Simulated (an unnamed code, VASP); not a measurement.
# Rb2Pb4O7 (P-1) in two plane-wave programs

Wanted: the spread between two codes on one cell, functional and k mesh. Of the first pair: The structure shown is the start of the unnamed-code relaxation below; VASP solves that cell, so the two are compared at the walk's first step.

Method: plane waves, with VASP 6.6.1 beside it; r2SCAN, in the unnamed code.

## (1) The structure

The cell holds 26 atoms: 4 Rb, 8 Pb and 14 O. Its edges and angles: a = 6.694 Å, b = 7.385 Å, c = 10.472 Å, α = 101.8°, β = 99.2°, γ = 90.0°.

## (2) the unnamed code: relaxation, r2SCAN

The unnamed code runs on its default PAW (the set named soft_2) files.

The two programs are compared at the cell with which this relaxation starts, whose forces are those of its first step.

The input, input.yaml:

```yaml
crystal:
  lattice:
    - [6.6944388, 0.0, 0.0]
    - [-0.0030262, 7.3851837, 0.0]
    - [-1.6725311, -2.1452022, 10.1122945]
  atoms:
    - { symbol: Rb, position: [0.91907932, 0.16987053, 0.68562512] }
    - { symbol: Rb, position: [0.08092068, 0.83012947, 0.31437488] }
    - { symbol: Rb, position: [0.42386659, 0.17081661, 0.6859381] }
    - { symbol: Rb, position: [0.57613341, 0.82918339, 0.3140619] }
    - { symbol: Pb, position: [0.9043121, 0.65022018, 0.62408065] }
    - { symbol: Pb, position: [0.0956879, 0.34977982, 0.37591935] }
    - { symbol: Pb, position: [0.40798216, 0.64968275, 0.62490796] }
    - { symbol: Pb, position: [0.59201784, 0.35031725, 0.37509204] }
    - { symbol: Pb, position: [0.74287306, 0.60788583, 0.96815915] }
    - { symbol: Pb, position: [0.25712694, 0.39211417, 0.03184085] }
    - { symbol: Pb, position: [0.23446879, 0.83940917, 0.93651883] }
    - { symbol: Pb, position: [0.76553121, 0.16059083, 0.06348117] }
    - { symbol: O, position: [0.64974402, 0.43735361, 0.59634238] }
    - { symbol: O, position: [0.35025598, 0.56264639, 0.40365762] }
    - { symbol: O, position: [0.14816475, 0.43739595, 0.59559174] }
    - { symbol: O, position: [0.85183525, 0.56260405, 0.40440826] }
    - { symbol: O, position: [0.65451986, 0.83828089, 0.62047107] }
    - { symbol: O, position: [0.34548014, 0.16171911, 0.37952893] }
    - { symbol: O, position: [0.15956953, 0.84060185, 0.63562193] }
    - { symbol: O, position: [0.84043047, 0.15939815, 0.36437807] }
    - { symbol: O, position: [0.96220382, 0.65576537, 0.83294234] }
    - { symbol: O, position: [0.03779618, 0.34423463, 0.16705766] }
    - { symbol: O, position: [0.45407266, 0.65344786, 0.83342615] }
    - { symbol: O, position: [0.54592734, 0.34655214, 0.16657385] }
    - { symbol: O, position: [0.728776, 0.31030817, 0.90459428] }
    - { symbol: O, position: [0.271224, 0.68969183, 0.09540572] }
basis:
  ecutwfc: 500
  xc_grid: 2
hamiltonian:
  xc: r2scan
kpoints:
  mp_grid: { grid: [4, 4, 3] }
scf:
  occupations: { method: fermi_dirac, width: 0.01 }
  max_iter: 150
output:
  forces: true
  stress: true
relax:
  f_tol: 0.01
  max_steps: 60
  cell: {}
checkpoint:
  write: "../r2scan.run"
  compress: false
  write_wavefunctions: false
  write_every: 100000
```

The run is started by

```
$ dft run input.yaml --threads 4 --pin off --max-ram 5652MiB --backend cpu --events-out ev --progress --plain --runs-dir out
```

Numbers of over 12 decimals in the logs are rounded to 6 here.

What it wrote:

```text
Engine: dft, aarch64-unknown-linux-gnu
Pseudopotentials: kind: paw
Pseudopotential: Rb, paw, valence charge 9, recommended cutoff 500 eV (meta_gga), Rb.paw
Pseudopotential: Pb, paw, valence charge 14, recommended cutoff 500 eV (meta_gga), Pb.paw
Pseudopotential: O, paw, valence charge 6, recommended cutoff 500 eV (meta_gga), O.paw
Functional definition: r2SCAN
  parameter k0 = 0.174
  parameter k1 = 0.065
  parameter a1 = 4.9479
  exchange = r2scan_x(k0 = k0, k1 = k1, a1 = a1)
  correlation = r2scan_c
Crystal: 26 atoms, lattice volume = 499.948 Å³
Basis set: ecut = 500 eV, 12689 PW (Γ), exchange–correlation on 100×108×160 points (8 copies of the dense FFT grid, shifted against one another)
Bands: 142, of which v1, the nominal top of the filled ones, is band 116 counted from 1 (115 counted from 0)
Symmetry: 2 space group operations
Space group: P-1 (ITA 2), of the structure as read, at distance tolerance 7.9e-5 Å
k-points: 26 of 48
Non-local potential: Rb, projectors of the file, l = 0: 3, l = 1: 2, l = 2: 2
Non-local potential: Pb, projectors of the file, l = 0: 2, l = 1: 2, l = 2: 2, l = 3: 2
Non-local potential: O, projectors of the file, l = 0: 2, l = 1: 2, l = 2: 1
PAW form: soft (Blöchl's): semilocal exchange-correlation on the pseudo side does not see the compensation charge
PAW frozen core: Rb, regenerated for the run's functional (the file was generated under x = pbe(κ = 0.804, μ = 0.219515), c = pbe(β = 0.066725))
PAW frozen core: Pb, regenerated for the run's functional (the file was generated under x = pbe(κ = 0.804, μ = 0.219515), c = pbe(β = 0.066725))
PAW frozen core: O, regenerated for the run's functional (the file was generated under x = pbe(κ = 0.804, μ = 0.219515), c = pbe(β = 0.066725))
PAW one-centre angular grid: Rb, 302 points (default); XC on 160 Gauss nodes
PAW one-centre angular grid: Pb, 590 points (default); XC on 160 Gauss nodes
PAW one-centre angular grid: O, 302 points (default); XC on 160 Gauss nodes
Initial density: superposition of atomic densities (neutral atoms: chi_scale 0, normalization atom), corrected by the library's trained network
Initial wavefunctions: pseudopotential atomic-orbital guess
Functional: x = r2scan, c = r2scan; τ floored in thin density (d = 2e-4 eV/Å³)
SCF iter   1: F=—  HF=-116435.315876 eV  |F-HF|=—  |Δ(HF+E_count)|=         —  Δρ=8.89e-3  dr2=4.52e-1  dr2_τ=6.00e-1  ethr=1.77e-3  ⟨swp⟩=7.0  Hψ=17725  notcnv=0  defer=254
preconditioner: auto → Resta (q_TF=auto, 2.401 Å⁻¹)  ε∞=3.3  [insulator: Δε(μ)=1.603 eV  Ē_g=16.557 eV  σ=0.010 eV  W_gap=1.00  n_scr=114 (ndim 8)  ℏωp=25.3 eV  f_vac=0.082  D(μ)=0.00/eV (n_scr^D=0)  ε∞_Penn≈3.3]
SCF iter   2: F=—  HF=-116435.620040 eV  |F-HF|=—  |Δ(HF+E_count)|=   3.04e-1  Δρ=5.26e-3  dr2=9.35e-2  dr2_τ=1.08e-2  ethr=1.95e-4  ⟨swp⟩=3.0  Hψ=7167  notcnv=0  defer=534
SCF iter   3: F=—  HF=-116435.607393 eV  |F-HF|=—  |Δ(HF+E_count)|=   1.26e-2  Δρ=2.43e-3  dr2=3.03e-2  dr2_τ=3.60e-3  ethr=4.03e-5  ⟨swp⟩=2.8  Hψ=6116  notcnv=0  defer=326
automatic band count: iteration 3 solves 134 bands in place of 142: the levels show a gap, and the empty bands left out lie too high to hold charge; the band table lists the bands solved (type scf.n_extra_bands for more)
SCF iter   4: F=—  HF=-116435.603006 eV  |F-HF|=—  |Δ(HF+E_count)|=   4.39e-3  Δρ=7.25e-4  dr2=2.19e-3  dr2_τ=2.23e-4  ethr=1.31e-5  ⟨swp⟩=3.0  Hψ=5823  notcnv=0  defer=326
SCF iter   5: F=—  HF=-116435.603393 eV  |F-HF|=—  |Δ(HF+E_count)|=   3.87e-4  Δρ=5.57e-4  dr2=1.59e-3  dr2_τ=1.84e-4  ethr=9.45e-7  ⟨swp⟩=2.0  Hψ=6119  notcnv=0  defer=326
SCF iter   6: F=—  HF=-116435.603182 eV  |F-HF|=—  |Δ(HF+E_count)|=   2.11e-4  Δρ=1.18e-4  dr2=7.95e-5  dr2_τ=5.34e-6  ethr=6.86e-7  ⟨swp⟩=2.0  Hψ=4245  notcnv=0  defer=326
SCF iter   7: F=—  HF=-116435.603025 eV  |F-HF|=—  |Δ(HF+E_count)|=   1.57e-4  Δρ=8.19e-5  dr2=3.54e-5  dr2_τ=3.17e-6  ethr=3.43e-8  ⟨swp⟩=2.7  Hψ=6314  notcnv=0  defer=326
SCF iter   8: F=—  HF=-116435.603020 eV  |F-HF|=—  |Δ(HF+E_count)|=   4.95e-6  Δρ=2.54e-5  dr2=3.17e-6  dr2_τ=2.46e-7  ethr=1.53e-8  ⟨swp⟩=2.0  Hψ=5400  notcnv=0  defer=326
SCF iter   9: F=—  HF=-116435.603022 eV  |F-HF|=—  |Δ(HF+E_count)|=   1.92e-6  Δρ=2.82e-5  dr2=3.91e-6  dr2_τ=4.49e-7  ethr=1.37e-9  ⟨swp⟩=2.0  Hψ=6071  notcnv=0  defer=326
SCF iter  10: F=—  HF=-116435.603022 eV  |F-HF|=—  |Δ(HF+E_count)|=   4.86e-7  Δρ=5.20e-6  dr2=1.33e-7  dr2_τ=1.21e-8  ethr=1.37e-9  ⟨swp⟩=2.0  Hψ=5869  notcnv=0  defer=326
[...]
SCF 1 converged in 11 iterations: F = -116435.603022 eV  dr2 = 4.17e-8
  greatest PAW one-centre occupation: 0.986 electrons in one spin orbital (limit 2), on the Pb atom at site 5 (counted from 0), in its partial waves of l = 2
[...]
preconditioner: auto → Resta (q_TF=auto, 2.401 Å⁻¹)  ε∞=3.6  [insulator: Δε(μ)=1.393 eV  Ē_g=15.658 eV  σ=0.010 eV  W_gap=1.00  n_scr=114 (ndim 8)  ℏωp=25.3 eV  f_vac=0.085  D(μ)=0.00/eV (n_scr^D=0)  ε∞_Penn≈3.6]
[...]
SCF iter   5: F=—  HF=-116435.608969 eV  |F-HF|=—  |Δ(HF+E_count)|=   1.82e-4  Δρ=1.58e-5  dr2=1.25e-6  dr2_τ=1.46e-7  ethr=2.47e-9  ⟨swp⟩=2.0  Hψ=6194  notcnv=0
[...]
SCF iter   2: F=—  HF=-116435.608697 eV  |F-HF|=—  |Δ(HF+E_count)|=   1.78e-4  Δρ=1.10e-5  dr2=2.08e-8  dr2_τ=2.60e-7  ethr=3.38e-11  ⟨swp⟩=3.9  Hψ=9250  notcnv=0
SCF iter   3: F=—  HF=-116435.608697 eV  |F-HF|=—  |Δ(HF+E_count)|=   7.41e-8  Δρ=1.74e-6  dr2=1.21e-8  dr2_τ=2.79e-9  ethr=8.98e-12  ⟨swp⟩=2.0  Hψ=6708  notcnv=0
SCF iter   4: F=—  HF=-116435.608697 eV  |F-HF|=—  |Δ(HF+E_count)|=   1.35e-9  Δρ=2.92e-7  dr2=3.72e-10  dr2_τ=9.86e-11  ethr=5.23e-12  ⟨swp⟩=2.0  Hψ=4532  notcnv=0
SCF iter   5: F=-116435.608697 eV  HF=-116435.608697 eV  |F-HF|=5.82e-11  |Δ(HF+E_count)|=  2.76e-10  Δρ=1.65e-7  dr2=1.09e-10  dr2_τ=2.16e-11  ethr=1.00e-12  ⟨swp⟩=5.0  Hψ=12326  notcnv=0
SCF 6 converged in 5 iterations: F = -116435.608697 eV  dr2 = 1.09e-10
relax step   6: F+E_penalty+E_count = -116435.60869705 eV  Δ(F+E_penalty+E_count) = +2.717e-4 eV  max|allowed force component| = 6.491e-3 eV/Å  Δτ_max = 0.0000 Å  P = +0.006 GPa  Ω = 498.831 Å³  stress off target by 1.51e-2 GPa  SCF on the basis re-selected at this cell (its energy is not comparable with the rows above)  (5 SCF iters)
basis re-selected at this cell: Δ(F+E_penalty+E_count) = +2.717e-4 eV, ΔP = +0.000 GPa vs the last step (what re-selecting the basis moved, of the pressure what is left beyond the Pulay correction that the steps carried, after the strain that the cell walked since its last selection, with what the two solves' SCF thresholds leave and, on support functions, any second-order correction that the steps lacked; it is no m [...]
SCF converged after 5 iterations
Free energy (F): -116435.608697 eV
Harris-Foulkes:  -116435.608697 eV  (|F-HF|=5.82e-11)
Internal energy: -116435.608697 eV  (E = F + TS)
E sigma→0 (E₀):  -116435.608697 eV
Fermi energy:    7.231027 eV
--- Per-component energies (eV) ---
  E_band       = -975.051621
  E_kinetic    = 5550.962385
  E_local      = -19360.617987  (includes V_loc(G=0)·N_el)
  E_nonlocal   = 4189.464969
  E_hartree    = 7576.412679
  E_xc         = -3170.975942
  E_vxc        = -3217.204711  (∫ρ·V_xc dr)
  E_paw        = -96305.012364  (= ΣΔE_a)
  E_vpaw       = -3501.960904  (= ΣTr[D̂ρ^β])
  E_aug_tail   = 0.013950  (compensation charges beyond the density's cutoff)
  E_vtau       = 211.465221  (kinetic-family band-sum trace: ∫τ·v_τ [+ j·A + Jᵃ·Aᵃ] dr)
  E_ewald      = -14922.545524
  E_core_change = 6.689137  (= ΣΔE_core)
  E_smearing   = -0.000000  (= −TS)
  E_closure    = -0.000000  (closes the sum)
  Σ components = -116435.608697   (vs F -116435.608697, Δ=0.00e0)
--- Forces (eV/Å), atoms counted from 1 ---
  atom   1  Rb     0.00121185    -0.00261430     0.00151379
  atom   2  Rb    -0.00121185     0.00261430    -0.00151379
  atom   3  Rb    -0.00011850    -0.00036580    -0.00069955
  atom   4  Rb     0.00011850     0.00036580     0.00069955
  atom   5  Pb    -0.00133581     0.00649141     0.00259708
  atom   6  Pb     0.00133581    -0.00649141    -0.00259708
  atom   7  Pb     0.00170255     0.00363377     0.00046847
  atom   8  Pb    -0.00170255    -0.00363377    -0.00046847
  atom   9  Pb     0.00000900    -0.00133468     0.00110755
  atom  10  Pb    -0.00000900     0.00133468    -0.00110755
  atom  11  Pb    -0.00176957     0.00382700     0.00234689
  atom  12  Pb     0.00176957    -0.00382700    -0.00234689
  atom  13  O     -0.00105054     0.00589753     0.00239667
  atom  14  O      0.00105054    -0.00589753    -0.00239667
  atom  15  O     -0.00052274     0.00160553     0.00165677
  atom  16  O      0.00052274    -0.00160553    -0.00165677
  atom  17  O      0.00420144    -0.00364475    -0.00206171
  atom  18  O     -0.00420144     0.00364475     0.00206171
  atom  19  O     -0.00342222    -0.00352020    -0.00129754
  atom  20  O      0.00342222     0.00352020     0.00129754
  atom  21  O     -0.00144654    -0.00275066    -0.00063174
  atom  22  O      0.00144654     0.00275066     0.00063174
  atom  23  O      0.00245408    -0.00417271    -0.00260190
  atom  24  O     -0.00245408     0.00417271     0.00260190
  atom  25  O      0.00049089    -0.00032984     0.00092026
  atom  26  O     -0.00049089     0.00032984    -0.00092026
  max |Σ_I F_I| component: 0.00e0 eV/Å
--- Stress (GPa, compression-positive) ---
        0.001394      -0.004476       0.000403
       -0.004476       0.004008      -0.003126
        0.000403      -0.003126       0.013989
  P = ⅓ Tr σ = 0.0065 GPa (0.065 kbar)
--- Relaxed structure (5 steps of the walk, 5 accepted, 1 SCFs on fresh bases) ---
  F+E_penalty+E_count = -116435.60869705 eV   max|allowed force component| = 6.491e-3 eV/Å   (the final SCF, on the basis selected at the relaxed cell)
  cell:  # Å, volume = 498.8314 Å³
    - [6.684628, 0.00176755, 0.00106035]
    - [-0.00107184, 7.392870, 0.017818]
    - [-1.669045, -2.123478, 10.088622]
  atoms:
    - { symbol: Rb, position: [0.918323, 0.168489, 0.684864] }
    - { symbol: Rb, position: [0.081677, 0.831511, 0.315136] }
    - { symbol: Rb, position: [0.423526, 0.169046, 0.685346] }
    - { symbol: Rb, position: [0.576474, 0.830954, 0.314654] }
    - { symbol: Pb, position: [0.904237, 0.649342, 0.623711] }
    - { symbol: Pb, position: [0.095763, 0.350658, 0.376289] }
    - { symbol: Pb, position: [0.407596, 0.648750, 0.624479] }
    - { symbol: Pb, position: [0.592404, 0.351250, 0.375521] }
    - { symbol: Pb, position: [0.742334, 0.607832, 0.967800] }
    - { symbol: Pb, position: [0.257666, 0.392168, 0.032200] }
    - { symbol: Pb, position: [0.234057, 0.837955, 0.936601] }
    - { symbol: Pb, position: [0.765943, 0.162045, 0.063399] }
    - { symbol: O, position: [0.649684, 0.437461, 0.596511] }
    - { symbol: O, position: [0.350316, 0.562539, 0.403489] }
    - { symbol: O, position: [0.148278, 0.437365, 0.595740] }
    - { symbol: O, position: [0.851722, 0.562635, 0.404260] }
    - { symbol: O, position: [0.654101, 0.836533, 0.619846] }
    - { symbol: O, position: [0.345899, 0.163467, 0.380154] }
    - { symbol: O, position: [0.158800, 0.838593, 0.633451] }
    - { symbol: O, position: [0.841200, 0.161407, 0.366549] }
    - { symbol: O, position: [0.962178, 0.655619, 0.832854] }
    - { symbol: O, position: [0.037822, 0.344381, 0.167146] }
    - { symbol: O, position: [0.453656, 0.653842, 0.833302] }
    - { symbol: O, position: [0.546344, 0.346158, 0.166698] }
    - { symbol: O, position: [0.727697, 0.311476, 0.904227] }
    - { symbol: O, position: [0.272303, 0.688524, 0.095773] }
```

Elapsed: 5.3 min, on 4 threads of Arm Neoverse V2, shared host; peak memory 3.3 GiB.

Reading the cycles: dr2 is the Hartree energy of the density residual (eV), the measure of convergence; HF is the Harris–Foulkes estimate of the energy, which meets the free energy F at convergence.

[end of part 1 of 3]

[Lines on the potential files, build, host, timing and source positions are cut from VASP's logs without a mark.]

[Logs are printed without paths, hosts, clocks, repeated set-up lines and the standing remarks that a program may print on its own settings, such as how far it seeks lower states.]

[Hosts, paths, dates, database ids (printed as entryN), source tags and the programs' standing remarks are cut or masked in the printed files.]

[VASP runs that did not converge can be left out without a line of their own.]
